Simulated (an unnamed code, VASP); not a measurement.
## TaN: VASP beside the unnamed code

Wanted: the spread between two codes on one cell, functional and k mesh. The structure shown is the end of the unnamed-code relaxation below.

Main program and level: unnamed code; plane waves, with VASP 6.6.1 beside it; PBEsol.

### Step 1. Set-up

Symmetry: P-62m, No. 189, hexagonal system. Conventional cell: a = 5.134 Å, b = 5.134 Å, c = 3.012 Å, α = 90.00°, β = 90.00°, γ = 120.00°. N has 5 Ta at 2.03 to 2.18 Å nearest. Ta has 6 N at 2.18 Å nearest. Nearest to Ta lie 3 N at 2.03 Å. Farther neighbours and most contacts between anions are not listed.

Coordinates:

```
N Ta
1.0
     5.13358    0.00000    0.00000
    -2.56679    4.44581    0.00000
     0.00000    0.00000    3.01186
N Ta
3 3
Direct
  0.39479 0.00000 0.00000
  0.60521 0.60521 0.00000
  0.00000 0.39479 0.00000
  0.33333 0.66667 0.50000
  0.66667 0.33333 0.50000
  0.00000 0.00000 0.00000
```

### Step 2. The unnamed code: relaxation, PBEsol

The unnamed code runs on its PAW soft_1 files.

This run makes the geometry at which the two programs are then compared.

Input file input.yaml:

```yaml
crystal:
  lattice:
    - [5.1438122749, 0.0, 0.0]
    - [-2.5719061375, 4.4546721024, 0.0]
    - [0.0, 0.0, 3.0118622542]
  atoms:
    - { symbol: "N", position: [0.3945549797, -3.5e-09, 0.0] }
    - { symbol: "N", position: [0.6054450249, 0.6054450249, 0.0] }
    - { symbol: "N", position: [-3.5e-09, 0.3945549797, 0.0] }
    - { symbol: Ta, position: [0.3333333318, 0.6666666636, 0.5] }
    - { symbol: Ta, position: [0.6666666636, 0.3333333318, 0.5] }
    - { symbol: Ta, position: [3.5e-09, 3.5e-09, 0.0] }
kpoints:
  mp_grid: { grid: [9, 9, 12] }
hamiltonian:
  xc: pbesol
  pseudopotentials: { kind: paw, paw: { folder: soft_1 }, xc_functional: pbe }
scf:
  occupations: { method: methfessel_paxton, width: 0.2 }
output:
  forces: true
  stress: true
  eigenvalues: true
relax:
  adjacent_minimum: "off"
  f_tol: 0.001
  max_steps: 60
  cell: { stress_tol: 0.01, fix: [c, angles] }
```

Run with:

```sh
$ dft run input.yaml --threads 8 --pin off --max-ram 16384MiB --backend cpu --events-out ev --progress --plain --runs-dir out
```

Numbers of over 12 decimals in the logs are rounded to 6 here.

The program printed:

```text
Warning: crystal.symmetry: narrowed to the stabiliser of the fixed cell quantities (relax.cell.fix) — unitary ops 12 → 4. The narrowing is safe, since a smaller group never makes results wrong: the run goes on under it, on as many k-points as the starting group would need, or more. Excluded: 8 operations that would move a fixed cell quantity at a test strain (relax.cell.fix fixes c, alpha, beta, gamma). The cell can leave their symmetry as it relaxes.
Engine: dft, aarch64-unknown-linux-gnu
Pseudopotentials: kind: paw
Pseudopotential: N, paw, valence charge 5, recommended cutoff 420 eV (normal), soft_1/N.paw
Pseudopotential: Ta, paw, valence charge 13, recommended cutoff 420 eV (normal), soft_1/Ta.paw
Functional definition: PBEsol
  exchange = pbesol_x
  correlation = pbesol_c
Crystal: 6 atoms, lattice volume = 69.014 Å³
Basis set: ecut = 420 eV, 1313 PW (Γ), exchange–correlation on 72×72×48 points (8 copies of the dense FFT grid, shifted against one another)
Bands: 33, of which v1, the nominal top of the filled ones, is band 27 counted from 1 (26 counted from 0)
Symmetry: 4 space group operations
k-points: 175 of 972 (time reversal used)
Non-local potential: N, projectors of the file, l = 0: 2, l = 1: 2, l = 2: 1
Non-local potential: Ta, projectors of the file, l = 0: 3, l = 1: 2, l = 2: 2, l = 3: 1
PAW form: soft (Blöchl's): semilocal exchange-correlation on the pseudo side does not see the compensation charge
PAW frozen core: N, regenerated for the run's functional, and the local potential with it (the file was generated under x = pbe(κ = 0.804, μ = 0.219515), c = pbe(β = 0.066725))
PAW frozen core: Ta, regenerated for the run's functional, and the local potential with it (the file was generated under x = pbe(κ = 0.804, μ = 0.219515), c = pbe(β = 0.066725))
PAW one-centre angular grid: N, 110 points (default); XC on 64 Gauss nodes
PAW one-centre angular grid: Ta, 590 points (default); XC on 64 Gauss nodes
Initial density: superposition of atomic densities (chi_scale 0.1, normalization cell, long waves kept (reshape's long-wave potential 0.01 eV rms))
Initial wavefunctions: pseudopotential atomic-orbital guess
Functional: x = pbesol(κ = 0.804, μ = 0.123457), c = pbesol(β = 0.046)
SCF iter   1: F=—  HF=-30566.164508 eV  |F-HF|=—  |Δ(HF+E_count)|=         —  Δρ=6.21e-2  dr2=3.15e0  ethr=3.10e-3  ⟨swp⟩=4.6  Hψ=22466  notcnv=0
preconditioner: auto → Kerker (q_TF=auto, 2.619 Å⁻¹)  [metal: Δε(μ)=0.123 eV  Ē_g=9.694 eV  σ=0.200 eV  W_gap=0.50  n_scr=26 (ndim 8)  ℏωp=24.5 eV  f_vac=0.000  D(μ)=0.34/eV (n_scr^D=0)]
SCF iter   2: F=—  HF=-30565.624510 eV  |F-HF|=—  |Δ(HF+E_count)|=   5.40e-1  S|Δr|=    0.00e0  Δρ=3.18e-2  dr2=4.80e-1  ethr=3.10e-3  ⟨swp⟩=2.0  Hψ=10172  notcnv=0  defer=144
SCF iter   3: F=—  HF=-30565.566239 eV  |F-HF|=—  |Δ(HF+E_count)|=   5.83e-2  S|Δr|=    0.00e0  Δρ=1.25e-2  dr2=7.05e-2  ethr=8.90e-4  ⟨swp⟩=1.4  Hψ=5744  notcnv=0  defer=145
SCF iter   4: F=—  HF=-30565.556183 eV  |F-HF|=—  |Δ(HF+E_count)|=   1.01e-2  S|Δr|=    0.00e0  Δρ=2.23e-3  dr2=4.14e-3  ethr=1.31e-4  ⟨swp⟩=2.3  Hψ=8156  notcnv=0  defer=150
SCF iter   5: F=—  HF=-30565.555500 eV  |F-HF|=—  |Δ(HF+E_count)|=   6.83e-4  S|Δr|=    0.00e0  Δρ=7.54e-4  dr2=4.58e-4  ethr=7.66e-6  ⟨swp⟩=1.9  Hψ=5978  notcnv=0  defer=150
SCF iter   6: F=—  HF=-30565.555375 eV  |F-HF|=—  |Δ(HF+E_count)|=   1.25e-4  S|Δr|=    0.00e0  Δρ=1.41e-4  dr2=1.72e-5  ethr=8.48e-7  ⟨swp⟩=2.3  Hψ=8058  notcnv=0  defer=150
SCF iter   7: F=—  HF=-30565.555362 eV  |F-HF|=—  |Δ(HF+E_count)|=   1.32e-5  S|Δr|=    0.00e0  Δρ=2.64e-5  dr2=4.33e-7  ethr=3.19e-8  ⟨swp⟩=2.0  Hψ=8360  notcnv=0  defer=148
SCF iter   8: F=-30565.555362 eV  HF=-30565.555362 eV  |F-HF|=1.22e-8  |Δ(HF+E_count)|=   4.32e-8  S|Δr|=    0.00e0  Δρ=5.44e-6  dr2=2.02e-8  ethr=1.85e-10  ⟨swp⟩=9.4  Hψ=24029  notcnv=0
SCF 1 converged in 8 iterations: F = -30565.555362 eV  dr2 = 2.02e-8
  greatest PAW one-centre occupation: 0.999 electrons in one spin orbital (limit 2), on the Ta atom at site 4 (counted from 0), in its partial waves of l = 0
relax step   1: F+E_penalty+E_count = -30565.55536174 eV  Δ(F+E_penalty+E_count) = +0.000e0 eV  max|allowed force component| = 5.941e-3 eV/Å  Δτ_max = 0.0000 Å  P = -8.584 GPa  Ω = 69.014 Å³  fix = [c, alpha, beta, gamma]  reactions: c -22.749 GPa; gamma +0.000 GPa/rad  (8 SCF iters, dr2 threshold 1.00e-7 eV, accepted)
[...]
relax step   3: F+E_penalty+E_count = -30565.55708440 eV  Δ(F+E_penalty+E_count) = -3.178e-4 eV  max|allowed force component| = 6.140e-3 eV/Å  Δτ_max = 0.0015 Å  P = -7.426 GPa  Ω = 68.741 Å³  energy of the carried Pulay correction = +4.477e-4 eV  fix = [c, alpha, beta, gamma]  reactions: c -22.227 GPa; gamma +0.000 GPa/rad  (4 SCF iters, dr2 threshold 6.00e-7 eV, accepted)
[...]
relax step   4: F+E_penalty+E_count = -30565.55709003 eV  Δ(F+E_penalty+E_count) = -5.628e-6 eV  max|allowed force component| = 6.758e-4 eV/Å  Δτ_max = 0.0003 Å  P = -7.406 GPa  Ω = 68.739 Å³  energy of the carried Pulay correction = +4.505e-4 eV  fix = [c, alpha, beta, gamma]  reactions: c -22.222 GPa; gamma -0.000 GPa/rad  (4 SCF iters, dr2 threshold 2.36e-9 eV, accepted)
[...]
relax step   5: F+E_penalty+E_count = -30565.55661436 eV  Δ(F+E_penalty+E_count) = +4.757e-4 eV  max|allowed force component| = 6.395e-4 eV/Å  Δτ_max = 0.0000 Å  P = -7.416 GPa  Ω = 68.739 Å³  fix = [c, alpha, beta, gamma]  reactions: c -22.231 GPa; gamma -0.000 GPa/rad  stress off target by 8.48e-3 GPa on what of the cell is left free  SCF on the basis re-selected at this cell (its energy is not comparable with the rows above)  (5 SCF iters)
basis re-selected at this cell: Δ(F+E_penalty+E_count) = +4.757e-4 eV, ΔP = -0.010 GPa vs the last step (what re-selecting the basis moved, of the pressure what is left beyond the Pulay correction that the steps carried, after the strain that the cell walked since its last selection, with what the two solves' SCF thresholds leave and, on support functions, any second-order correction that the steps lacked; it is no m [...]
SCF converged after 5 iterations
Stability not checked: this state was not tested for a lower state beside it, because cold or Methfessel-Paxton smearing, or corrected tetrahedra, fill the levels in a way that the test cannot read (fill_not_monotonic; see scf.lower_state_search)
Free energy (F): -30565.556614 eV
Harris-Foulkes:  -30565.556614 eV  (|F-HF|=1.46e-11)
Internal energy: -30565.560869 eV  (E = F + TS)
E sigma→0 (E₀):  -30565.557678 eV
Entropy (-TS):   0.004255 eV (0.709 meV/atom)
Fermi energy:    19.279195 eV
--- Per-component energies (eV) ---
  E_band       = -240.867815
  E_kinetic    = 1564.446733
  E_local      = -2004.651927  (includes V_loc(G=0)·N_el)
  E_nonlocal   = 79.830025
  E_hartree    = 711.162300
  E_xc         = -1134.163524
  E_vxc        = -926.851356  (∫ρ·V_xc dr)
  E_paw        = -24913.883312  (= ΣΔE_a)
  E_vpaw       = -375.968676  (= ΣTr[D̂ρ^β])
  E_aug_tail   = 0.002787  (compensation charges beyond the density's cutoff)
  E_ewald      = -4869.029387
  E_core_change = 0.725435  (= ΣΔE_core)
  E_smearing   = 0.004255  (= −TS)
  E_closure    = -0.000000  (closes the sum)
  Σ components = -30565.556614   (vs F -30565.556614, Δ=0.00e0)
--- Forces (eV/Å), atoms counted from 1 ---
  atom   1  N      0.00063955    -0.00000046     0.00000000
  atom   2  N     -0.00031977    -0.00055386     0.00000000
  atom   3  N     -0.00032017     0.00055364     0.00000000
  atom   4  Ta    -0.00000217    -0.00000015     0.00000000
  atom   5  Ta     0.00000096    -0.00000195     0.00000000
  atom   6  Ta     0.00000160     0.00000278    -0.00000000
  max |Σ_I F_I| component: 3.34e-9 eV/Å
--- Stress (GPa, compression-positive) ---
       -0.008480       0.000001       0.000000
        0.000001      -0.008478       0.000000
        0.000000       0.000000     -22.231160
  P = ⅓ Tr σ = -7.4160 GPa (-74.160 kbar)
--- Band table (eV; the first three rows and the last of 175) ---
  k-point 0: bands = [... 23 lower, 14.9641, 15.6513, 17.6951, 18.4335, 18.4335, 19.4003, 19.4003, 20.8626, ... 2 higher]
  k-point 1: bands = [... 23 lower, 14.4872, 16.0362, 17.9745, 17.9815, 17.9815, 19.9713, 19.9713, 20.9173, ... 2 higher]
  k-point 2: bands = [... 23 lower, 14.3345, 16.7713, 17.5148, 17.5148, 18.6746, 20.6085, 20.6085, 20.9753, ... 2 higher]
  k-point 174: bands = [... 23 lower, 15.4738, 15.9991, 17.0714, 18.5370, 19.8117, 20.6517, 22.0466, 22.3724, ... 2 higher]
--- Relaxed structure (4 steps of the walk, 4 accepted, 1 SCFs on fresh bases) ---
  F+E_penalty+E_count = -30565.55661436 eV   max|allowed force component| = 6.395e-4 eV/Å   (the final SCF, on the basis selected at the relaxed cell)
  cell:  # Å, volume = 68.7394 Å³
    - [5.133577, 2.8809980863520583e-11, 0]
    - [-2.566788, 4.445808, 0]
    - [0, 0, 3.0118622542]
  atoms:
    - { symbol: N, position: [0.394790, 9.247732806045701e-9, 0] }
    - { symbol: N, position: [0.605210, 0.605210, 0] }
    - { symbol: N, position: [9.247732746242576e-9, 0.394790, 0] }
    - { symbol: Ta, position: [0.333333, 0.666667, 0.5] }
    - { symbol: Ta, position: [0.666667, 0.333333, 0.5] }
    - { symbol: Ta, position: [-2.382099212816555e-8, -2.3820992128169584e-8, 0] }
```

Elapsed: 21 s, on 8 threads of Arm Neoverse V2, shared host; peak memory 0.66 GiB.

### Step 3. VASP: single point, PBEsol, pair 1

The same cell, functional, mesh and smearing now go to VASP, with its own data sets.

Lines of VASP's logs that name or quote its potential files are left out.

Input file INCAR:

```
SYSTEM = TaN
PREC = Accurate
ENCUT = 600
EDIFF = 1E-06
NELM = 120
ISMEAR = 1
SIGMA = 0.2
LREAL = .FALSE.
ALGO = Normal
GGA = PS
NBANDS = 30
LASPH = .TRUE.
LORBIT = 11
LWAVE = .FALSE.
LCHARG = .FALSE.
ISIF = 2
GGA_COMPAT = .FALSE.
KPAR = 2
```

Input file POSCAR:

```
TaN
1.0
    5.1335766172      0.0000000000      0.0000000000
   -2.5667883086      4.4458077628      0.0000000000
    0.0000000000      0.0000000000      3.0118622542
N Ta
3 3
Direct
    0.3947904676      0.0000000092      0.0000000000
    0.6052095237      0.6052095237      0.0000000000
    0.0000000092      0.3947904676      0.0000000000
    0.3333333504      0.6666666729      0.5000000000
    0.6666666729      0.3333333504      0.5000000000
    0.9999999762      0.9999999762      0.0000000000
```

Input file KPOINTS:

```
Automatic mesh
0
Gamma
9 9 12
0 0 0
```

PAW data sets: N and Ta_pv (PBE family, release 64).

Run with:

```sh
$ mpirun -np 2 vasp_std
```

The program printed:

```text
[banner, memory and clock lines left out]
running    2 mpi-ranks, on    1 nodes
 distrk:  each k-point on    1 cores,    2 groups
 distr:  one band on    1 cores,    1 groups

 POSCAR found type information on POSCAR N Ta
 POSCAR found :  2 types and       6 ions
|                                                                             |
|               ----> ADVICE to this user running VASP <----                  |
|                                                                             |
|     You enforced a specific xc type in the INCAR file but a different       |
|     [... a line on the potential file left out ...]
|     I HOPE YOU KNOW WHAT YOU ARE DOING!                                     |
|                                                                             |

 LDA part: xc-table for (Slater+PW92), standard interpolation
 POSCAR, INCAR and KPOINTS ok, starting setup
 FFT: planning ... GRIDC
 FFT: planning ... GRID_SOFT
 FFT: planning ... GRID
 WAVECAR not read
 entering main loop
       N       E                     dE             d eps       ncg     rms          rms(c)
DAV:   1     0.476152172511E+03    0.47615E+03   -0.28698E+04  5040   0.186E+03
DAV:   2    -0.471727833153E+02   -0.52332E+03   -0.50343E+03  5756   0.514E+02
DAV:   3    -0.800110689751E+02   -0.32838E+02   -0.32327E+02  6294   0.121E+02
DAV:   4    -0.806717341426E+02   -0.66067E+00   -0.65623E+00  6234   0.168E+01
DAV:   5    -0.806871532474E+02   -0.15419E-01   -0.15404E-01  6240   0.206E+00    0.427E+01
DAV:   6    -0.716333210917E+02    0.90538E+01   -0.54498E+01  6482   0.409E+01    0.182E+01
DAV:   7    -0.713621205346E+02    0.27120E+00   -0.24406E+00  6076   0.916E+00    0.103E+01
DAV:   8    -0.712895744456E+02    0.72546E-01   -0.39584E-01  6078   0.410E+00    0.913E-01
DAV:   9    -0.712748082507E+02    0.14766E-01   -0.47918E-02  6438   0.156E+00    0.371E-01
DAV:  10    -0.712743572870E+02    0.45096E-03   -0.15582E-02  6592   0.648E-01    0.176E-01
DAV:  11    -0.712739780608E+02    0.37923E-03   -0.45361E-03  6530   0.387E-01    0.539E-02
DAV:  12    -0.712739289668E+02    0.49094E-04   -0.31924E-04  6474   0.105E-01    0.151E-02
DAV:  13    -0.712739285680E+02    0.39879E-06   -0.14568E-05  6042   0.237E-02    0.518E-03
DAV:  14    -0.712739283980E+02    0.17000E-06   -0.44130E-07  3996   0.540E-03
   1 F= -.71273928E+02 E0= -.71275366E+02  d E =0.431416E-02
```

OUTCAR, selected parts (step 3):

```text
ion  position               nearest neighbor table
   1  0.395  0.000  0.000-   6 2.03   5 2.18   5 2.18   4 2.18   4 2.18
   2  0.605  0.605  0.000-   6 2.03   4 2.18   4 2.18   5 2.18   5 2.18
   3  0.000  0.395  0.000-   6 2.03   4 2.18   4 2.18   5 2.18   5 2.18
   4  0.333  0.667  0.500-   2 2.18   2 2.18   3 2.18   3 2.18   1 2.18   1 2.18   5 2.96   5 2.96
                             5 2.96   6 3.32   6 3.32   6 3.32   6 3.32   6 3.32   6 3.32
   5  0.667  0.333  0.500-   2 2.18   2 2.18   1 2.18   1 2.18   3 2.18   3 2.18   4 2.96   4 2.96
                             4 2.96   6 3.32   6 3.32   6 3.32   6 3.32   6 3.32   6 3.32
   6  1.000  1.000  0.000-   2 2.03   1 2.03   3 2.03   4 3.32   4 3.32   5 3.32   5 3.32   4 3.32
                             5 3.32   4 3.32   5 3.32   5 3.32   5 3.32   4 3.32   4 3.32

  LATTYP: Found a hexagonal cell.
 ALAT       =     5.1335766172
 C/A-ratio  =     0.5866986078

 Subroutine GETGRP returns: Found 12 space group operations
 (whereof 12 operations were pure point group operations)

The static configuration has the point symmetry D_3h.

 Found     84 irreducible k-points:

   k-points           NKPTS =     84   k-points in BZ     NKDIM =     84   number of bands    NBANDS=     30

   dimension x,y,z NGX =    42 NGY =   42 NGZ =   24
   dimension x,y,z NGXF=    84 NGYF=   84 NGZF=   48

   ENCUT  =  600.0 eV  44.10 Ry    6.64 a.u.  10.25 10.25  6.02*2*pi/ulx,y,z

   NELECT =      48.0000    total number of electrons

 k-points in reciprocal lattice and weights: Automatic mesh
   0.00000000  0.00000000  0.00000000       0.001
   0.11111111  0.00000000  0.00000000       0.006
   0.22222222 -0.00000000  0.00000000       0.006
   0.33333333  0.00000000  0.00000000       0.006
   0.44444444 -0.00000000  0.00000000       0.006
   0.11111111  0.11111111  0.00000000       0.006
   0.22222222  0.11111111  0.00000000       0.012
   0.33333333  0.11111111  0.00000000       0.012
   0.44444444  0.11111111  0.00000000       0.006
[...]
0.33333333  0.22222222  0.50000000       0.012
   0.33333333  0.33333333  0.50000000       0.002

 average (electrostatic) potential at core
       1 -61.9763       2 -61.9763       3 -61.9763       4 -35.8657       5 -35.8657
       6 -35.2892

 E-fermi :   8.1068

 k-point     1 :       0.0000    0.0000    0.0000
  band No.  band energies     occupation
    ...
     21       3.7966      2.00000
     22       4.4954      2.00000
     23       6.5223      2.00000
     24       7.2692      2.00000
     25       7.2692      2.00000
     26       8.2191      0.19615
     27       8.2191      0.19615
     28       9.6973     -0.00000
     29       9.6973     -0.00000
     30      10.5967     -0.00000

 k-point     2 :       0.1111    0.0000    0.0000
  band No.  band energies     occupation
    ...
     21       4.1438      2.00000
     22       4.3657      2.00000
     23       5.9732      2.00000
     24       7.2149      2.00000
     25       7.9313      2.01468
     26       8.3303     -0.06683
     27       8.3808     -0.06561
     28       9.3568     -0.00000
     29       9.7559     -0.00000
     30      11.0062     -0.00000

 k-point     3 :       0.2222   -0.0000    0.0000
  band No.  band energies     occupation
    ...
     20       3.6076      2.00000
     21       4.0311      2.00000
     22       4.5391      2.00000
     23       5.3575      2.00000
     24       6.9615      2.00000
     25       8.6188     -0.00176
     26       8.6389     -0.00110
     27       8.8360     -0.00000
     28       9.3209     -0.00000
     29       9.8976     -0.00000
    ...

  Total        0.3687453      0.3687453     -9.2313844      0.0000000      0.0000000      0.0000000
  in kB        8.5947093      8.5947093   -215.1649778      0.0000000      0.0000000      0.0000000
  external PRESSURE =     -65.9918530 kB  Pullay stress =       0.0000000 kB

  energy-cutoff  :      600.00
  volume of cell :       68.74
      direct lattice vectors                 reciprocal lattice vectors
     5.133576617  0.000000000  0.000000000     0.194795963  0.112465502  0.000000000
    -2.566788309  4.445807763  0.000000000     0.000000000  0.224931003  0.000000000
     0.000000000  0.000000000  3.011862254     0.000000000  0.000000000  0.332020496

 POSITION                                       TOTAL-FORCE (eV/Angst)
 -----------------------------------------------------------------------------------
      2.02669      0.00000      0.00000         0.014552      0.000000     -0.000000
      1.55344      2.69065      0.00000        -0.007276     -0.012603      0.000000
     -1.01334      1.75516      0.00000        -0.007276      0.012603      0.000000
      0.00000      2.96387      1.50593        -0.000000      0.000000      0.000000
      2.56679      1.48194      1.50593        -0.000000      0.000000      0.000000
      2.56679      4.44581      0.00000        -0.000000      0.000000      0.000000
 -----------------------------------------------------------------------------------
    total drift:                               -0.000006     -0.000010     -0.000000

  FREE ENERGIE OF THE ION-ELECTRON SYSTEM (eV)
  ---------------------------------------------------
  free  energy   TOTEN  =       -71.2739283980 eV

  energy  without entropy=      -71.2782425539  energy(sigma->0) =      -71.27536645

 total charge
# of ion       s       p       d       tot
------------------------------------------
    1        1.229   2.535   0.000   3.764
    2        1.229   2.535   0.000   3.764
    3        1.229   2.535   0.000   3.764
    4        0.292   6.254   2.363   8.908
    5        0.292   6.254   2.363   8.908
    6        0.332   6.227   2.411   8.969
--------------------------------------------------
tot          4.602  26.339   7.136  38.077

[... 3 further parts left out ...]
```

The run ends at a pressure of -6.60 GPa, with forces up to 0.015 eV/Å.

### Step 4. Side by side

Known differences besides the potentials themselves: the data sets hold 54 valence electrons in the unnamed code (on its PAW soft_1 files) and 48 in VASP; the cutoff is 420 eV in the unnamed code and 600 eV in VASP; the unnamed code makes its cores anew for this functional, VASP keeps those of its PBE data sets; the unnamed code's pressure holds a Pulay correction, VASP's none. Total energies have different zeros and are not compared.

Compared:

| quantity | unnamed code | VASP | difference |
| --- | --- | --- | --- |
| pressure (GPa) | -7.42 | -6.60 | -0.82 |

The largest component of a force difference here is 14 meV/Å.

(Continued in part 2 of 2.)

[Lines on the potential files, build, host, timing and source positions are cut from VASP's logs without a mark.]

[Logs are printed without paths, hosts, clocks, repeated set-up lines and the standing remarks that a program may print on its own settings, such as how far it seeks lower states.]

[Hosts, paths, dates, database ids (printed as entryN), source tags and the programs' standing remarks are cut or masked in the printed files.]

[VASP runs that did not converge can be left out without a line of their own.]
